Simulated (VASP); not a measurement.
# K2Pt (Immm) in VASP: a series of runs

Runs on K2Pt. Level: PBEsol. Tasks: single point.

Everything below comes from runs of VASP 6.6.1. Logs are shortened: lines on timing, memory, paths and dates and some standing lists are left out, and cuts for length are marked.

## (1) The cell of the first run

The structure is orthorhombic, space group Immm (No. 71). Conventional cell: a = 5.147 Å, b = 5.548 Å, c = 7.563 Å, α = 90.00°, β = 90.00°, γ = 90.00°. K (site symmetry mm2) has 4 Pt at 3.19 to 3.36 Å and 6 K at 3.78 Å within 4.2 Å. Within 4.2 Å of Pt (site symmetry mmm) lie 8 K at 3.19 to 3.36 Å.

## (2) Single point, PBEsol (strain +0.0750 x Voigt [0, 0, 0, 0, 1, 0])

INCAR reads:

```
SYSTEM = K2Pt
PREC = Accurate
ENCUT = 520
EDIFF = 1E-7
ISMEAR = 0
SIGMA = 0.05
LREAL = .FALSE.
LASPH = .TRUE.
NELM = 100
ALGO = Normal
ISIF = 2
LWAVE = .FALSE.
LCHARG = .FALSE.
GGA = PS
NBANDS = 21
```

KPOINTS reads:

```
Automatic mesh
0
G
  6 6 6
  0 0 0
```

POSCAR reads:

```
K2Pt
1.0
    0.1418048678      3.7814631400      3.7814631400
    3.9232680078      0.0000000000      3.9232680078
    3.7814631400      3.7814631400      0.1418048678
K Pt
2 1
Direct
    0.7500000000      0.7500000000      0.7500000000
    0.2500000000      0.2500000000      0.2500000000
    0.0000000000      0.0000000000      0.0000000000
```

Potentials or basis: VASP PAW PBE potentials, release 64 (K_sv, Pt).

Started as:

```bash
> cat potpaw_PBE.64/K_sv/POTCAR potpaw_PBE.64/Pt/POTCAR > POTCAR
> mpirun -np 1 vasp_std > vasp.out
```

OUTCAR:

```text
SYSTEM = K2Pt
   PREC = Accurate
   ENCUT = 520
   EDIFF = 1E-7
   ISMEAR = 0
   LREAL = .FALSE.
   LASPH = .TRUE.
   NELM = 100
   ISIF = 2
   GGA = PS

 ion  position               nearest neighbor table
   1  0.750  0.750  0.750-   3 3.19   3 3.19   3 3.36   3 3.36   2 3.78   2 3.78   2 3.78   2 3.78
                             2 3.78   2 3.78
   2  0.250  0.250  0.250-   3 3.19   3 3.19   3 3.36   3 3.36   1 3.78   1 3.78   1 3.78   1 3.78
                             1 3.78   1 3.78
   3  0.000  0.000  0.000-   1 3.19   1 3.19   2 3.19   2 3.19   2 3.36   1 3.36   2 3.36   1 3.36

  LATTYP: Found a body centered orthorhombic cell.
 ALAT       =     5.1472540909
 B/A-ratio  =     1.0779220780
 C/A-ratio  =     1.4693127921

  Lattice vectors:

 A1 = (   0.1418048678,  -3.7814631400,   3.7814631400)
 A2 = (  -0.1418048678,  -3.7814631400,  -3.7814631400)
 A3 = (   3.7814631400,   3.7814631400,   0.1418048678)

Analysis of symmetry for initial positions (statically):
=====================================================================
 Subroutine PRICEL returns:
 Original cell was already a primitive cell.

 Routine SETGRP: Setting up the symmetry group for a
 body centered orthorhombic supercell.

 Subroutine GETGRP returns: Found  8 space group operations
 (whereof  8 operations were pure point group operations)
 out of a pool of  8 trial point group operations.

The static configuration has the point symmetry D_2h.

Analysis of symmetry for dynamics (positions and initial velocities):
=====================================================================
 Subroutine PRICEL returns:
 Original cell was already a primitive cell.

 Routine SETGRP: Setting up the symmetry group for a
 body centered orthorhombic supercell.

 Subroutine GETGRP returns: Found  8 space group operations
 (whereof  8 operations were pure point group operations)
 out of a pool of  8 trial point group operations.

The dynamic configuration has the point symmetry D_2h.

 Subroutine INISYM returns: Found  8 space group operations
 (whereof  8 operations are pure point group operations),
 and found     1 'primitive' translations

----------------------------------------------------------------------------------------

                                     Primitive cell

  volume of cell :     107.9937

  direct lattice vectors                    reciprocal lattice vectors
[... 87 lines left out ...]
   ENCUT  =  520.0 eV  38.22 Ry    6.18 a.u.   9.95 10.32  9.95*2*pi/ulx,y,z
   NELM   =    100;   NELMIN=  2; NELMDL= -5     # of ELM steps
   EDIFF  = 0.1E-06   stopping-criterion for ELM
   LREAL  =      F    real-space projection
   EDIFFG = 0.1E-05   stopping-criterion for IOM
   NSW    =      0    number of steps for IOM
   IBRION =     -1    ionic relax: 0-MD 1-quasi-New 2-CG
   NFREE  =      0    steps in history (QN), initial steepest desc. (CG)
   ISIF   =      2    stress and relaxation
   ISYM   =      2    0-nonsym 1-usesym 2-fastsym
   POTIM  = 0.5000    time-step for ionic-motion
   TEBEG  =    0.0;   TEEND  =   0.0 temperature during run
   PSTRESS=    0.0 pullay stress
   NELECT =      28.0000    total number of electrons
   NUPDOWN=      -1.0000    fix difference up-down
   EMIN   =  10.00;   EMAX   =-10.00  energy-range for DOS
   EFERMI =   0.00;   METHOD = LEGACY
   ISMEAR =     0;   SIGMA  =   0.05  broadening in eV -4-tet -1-fermi 0-gaus
   EFERMI_NEDOS =   21; number of points for ismear=-14 and -15
   IALGO  =     38    algorithm
   IMIX   =      4    mixing-type and parameters
     AMIX     =   0.40;   BMIX     =  1.00
     AMIX_MAG =   1.60;   BMIX_MAG =  1.00
  volume/ion in A,a.u.               =      36.00       242.93
  Fermi-wavevector in a.u.,A,eV,Ry     =   1.043906  1.972696 14.826807  1.089740
  Thomas-Fermi vector in A             =   2.178635
   LORBIT       =      0    0 simple, 1 ext, 2 COOP (PROOUT), +10 PAW based schemes
   GGA     = PS    functional components
   LHFCALC =     F    Hartree Fock is set to
   AEXX    =    0.0000 exact exchange contribution
   IVDW    =     0    specifies the selected vdW correction
   LEPSILON=     F    determine dielectric tensor
   LRPA    =     F    only Hartree local field effects (RPA)
 non-spin polarized calculation
 Gauss-broadening in eV      SIGMA  =   0.05
  energy-cutoff  :      520.00
  volume of cell :      107.99
 maximum number of plane-waves:      2932
   NGX = 19   NGY = 21   NGZ = 19

 number of electron      27.9999998 magnetization

 Free energy of the ion-electron system (eV)
  ---------------------------------------------------
  ext. energy  EPLUGINS =         0.00000000
  ---------------------------------------------------
  free energy    TOTEN  =        -8.75608723 eV

  energy without entropy =       -8.75608723  energy(sigma->0) =       -8.75608723

 E-fermi :   0.5637     XC(G=0):  -7.7603

 val. band max:        0.2709498479   @ k =   0.5000   0.0000   0.5000
 cond. band min:       1.5068229760   @ k =   0.0000   0.5000   0.0000
 fundamental gap:      1.2358731280
 Fermi energy:         0.5637108346

 k-point     1 :       0.0000    0.0000    0.0000
  band No.  band energies     occupation
      1     -29.3099      2.00000
      2     -29.2428      2.00000
      3     -12.9962      2.00000
      4     -12.9844      2.00000
      5     -12.9689      2.00000
      6     -12.7661      2.00000
[... 565 lines left out ...]
     20       7.1602      0.00000
     21       7.1907      0.00000

 [... further k-points ...]

------------------------ aborting loop because EDIFF is reached ----------------------------------------

  FORCE on cell =-STRESS in cart. coord.  units (eV):
  Direction    XX          YY          ZZ          XY          YZ          ZX
  --------------------------------------------------------------------------------------
  -------------------------------------------------------------------------------------
  Total       -0.2814122     -0.2697112     -0.2814122     -0.0000000      0.0000000     -0.4072917
  in kB       -4.1749858     -4.0013921     -4.1749858     -0.0000000      0.0000000     -6.0425150
  external PRESSURE =      -4.1171212 kB  Pullay stress =       0.0000000 kB

 VOLUME and BASIS-vectors are now :
 -----------------------------------------------------------------------------
  energy-cutoff  :      520.00
  volume of cell :      107.99
      direct lattice vectors                 reciprocal lattice vectors
     0.141804868  3.781463140  3.781463140    -0.137375534  0.132223952  0.137375534
     3.923268008  0.000000000  3.923268008     0.127444773 -0.132223952  0.127444773
     3.781463140  3.781463140  0.141804868     0.137375534  0.132223952 -0.137375534

 POSITION                                       TOTAL-FORCE (eV/Angst)
 -----------------------------------------------------------------------------------
      5.88490      5.67219      5.88490        -0.000000      0.078191     -0.000000
      1.96163      1.89073      1.96163         0.000000     -0.078191      0.000000
      0.00000      0.00000      0.00000        -0.000000      0.000000      0.000000
 -----------------------------------------------------------------------------------
    total drift:                               -0.000000     -0.000000      0.000000

  FREE ENERGIE OF THE ION-ELECTRON SYSTEM (eV)
  ---------------------------------------------------
  free  energy   TOTEN  =        -8.7560872321 eV

  energy  without entropy=       -8.7560872321  energy(sigma->0) =       -8.75608723
```

Wall time 2.7 min (1 thread of AMD EPYC 7R13, shared host); peak memory 0.26 GiB.

What came out:

- Free energy: -8.7561 eV
- Pressure: -0.4 GPa
- Largest force: 0.078 eV/Å
- Band gap on the k mesh: 1.24 eV, indirect (least direct gap 1.30 eV)

Forces in eV/Å, atoms in the order of the input:
```
K    0.000  0.078  0.000
K    0.000 -0.078  0.000
Pt   0.000  0.000  0.000
```

Caveat: the cell differs from its parent crystal (strain +0.0750 x Voigt [0, 0, 0, 0, 1, 0]); the PAW data sets were made with another functional, which shifts forces and pressure a little; spin-orbit coupling is left out, which moves the levels of the heavy elements.

## (3) Single point, PBEsol (strain -0.0500 x Voigt [0, 0, 0, 0, 1, 0])

INCAR reads:

```
ALGO     = Normal         # electronic algorithm
EDIFF    = 1E-6           # SCF threshold, eV
ENCUT    = 520            # plane-wave cutoff, eV
GGA      = PS             # functional
ISIF     = 2              # what is computed and relaxed
ISMEAR   = 0              # smearing method
LASPH    = T              # aspherical terms in the spheres
LCHARG   = F              # write CHGCAR
LREAL    = F              # projectors in reciprocal space
LWAVE    = F              # write WAVECAR
NBANDS   = 21             # bands
NELM     = 100            # most SCF steps
PREC     = Accurate       # precision mode
SIGMA    = 0.05           # smearing width, eV
```

KPOINTS reads:

```
k-points
0
Gamma
  6 6 6
```

POSCAR reads:

```
K2Pt
1.0
   -0.0945365785      3.7814631400      3.7814631400
    3.6869265615      0.0000000000      3.6869265615
    3.7814631400      3.7814631400     -0.0945365785
K Pt
2 1
Direct
    0.7500000000      0.7500000000      0.7500000000
    0.2500000000      0.2500000000      0.2500000000
    0.0000000000      0.0000000000      0.0000000000
```

Potentials or basis: VASP PAW PBE potentials, release 64 (K_sv, Pt).

Started as:

```bash
> cat potpaw_PBE.64/K_sv/POTCAR potpaw_PBE.64/Pt/POTCAR > POTCAR
> mpirun -np 1 vasp_std > vasp.out
```

It took 2.5 min on 1 thread of AMD EPYC 7R13, shared host; peak memory 0.26 GiB.

The run converged. Its results:

```
Free energy            : -8.7643 eV
Pressure               : -0.5 GPa
Largest force          : 0.052 eV/Å
Band gap on the k mesh : 1.27 eV, indirect (least direct gap 1.33 eV)
```

Forces in eV/Å, atoms in the order of the input:
```
K    0.000 -0.052  0.000
K    0.000  0.052  0.000
Pt   0.000  0.000  0.000
```

Stress tensor (GPa, compression positive):
```
-0.47  0.00  0.40
 0.00 -0.46  0.00
 0.40  0.00 -0.47
```

Levels at points of the mesh, in eV from the valence-band top:
| k point | band 10 | band 11 | band 12 | band 13 | band 14 | band 15 | band 16 | band 17 | band 18 | band 19 |
| --- | --- | --- | --- | --- | --- | --- | --- | --- | --- | --- |
| (0.00, 0.00, 0.00) | -0.20 | -0.20 | -0.07 | -0.06 | -0.06 | 3.35 | 3.51 | 3.67 | 5.50 | 5.90 |
| (0.50, 0.00, 0.00) | -0.18 | -0.14 | -0.13 | -0.07 | -0.07 | 1.27 | 4.12 | 4.30 | 6.12 | 6.12 |
| (0.00, 0.50, 0.00) | -0.17 | -0.14 | -0.13 | -0.07 | -0.06 | 1.40 | 4.01 | 4.18 | 6.00 | 6.03 |
| (0.50, 0.50, 0.00) | -0.35 | -0.33 | -0.06 | -0.05 | 0.00 | 1.57 | 3.74 | 4.15 | 4.15 | 5.77 |
| (0.50, 0.00, 0.50) | -0.35 | -0.33 | -0.06 | -0.05 | 0.00 | 1.57 | 3.74 | 3.91 | 4.40 | 5.80 |

Caveat: the cell differs from its parent crystal (strain -0.0500 x Voigt [0, 0, 0, 0, 1, 0]); the PAW data sets were made with another functional, which shifts forces and pressure a little; spin-orbit coupling is left out, which moves the levels of the heavy elements. A k mesh can miss the band edges.
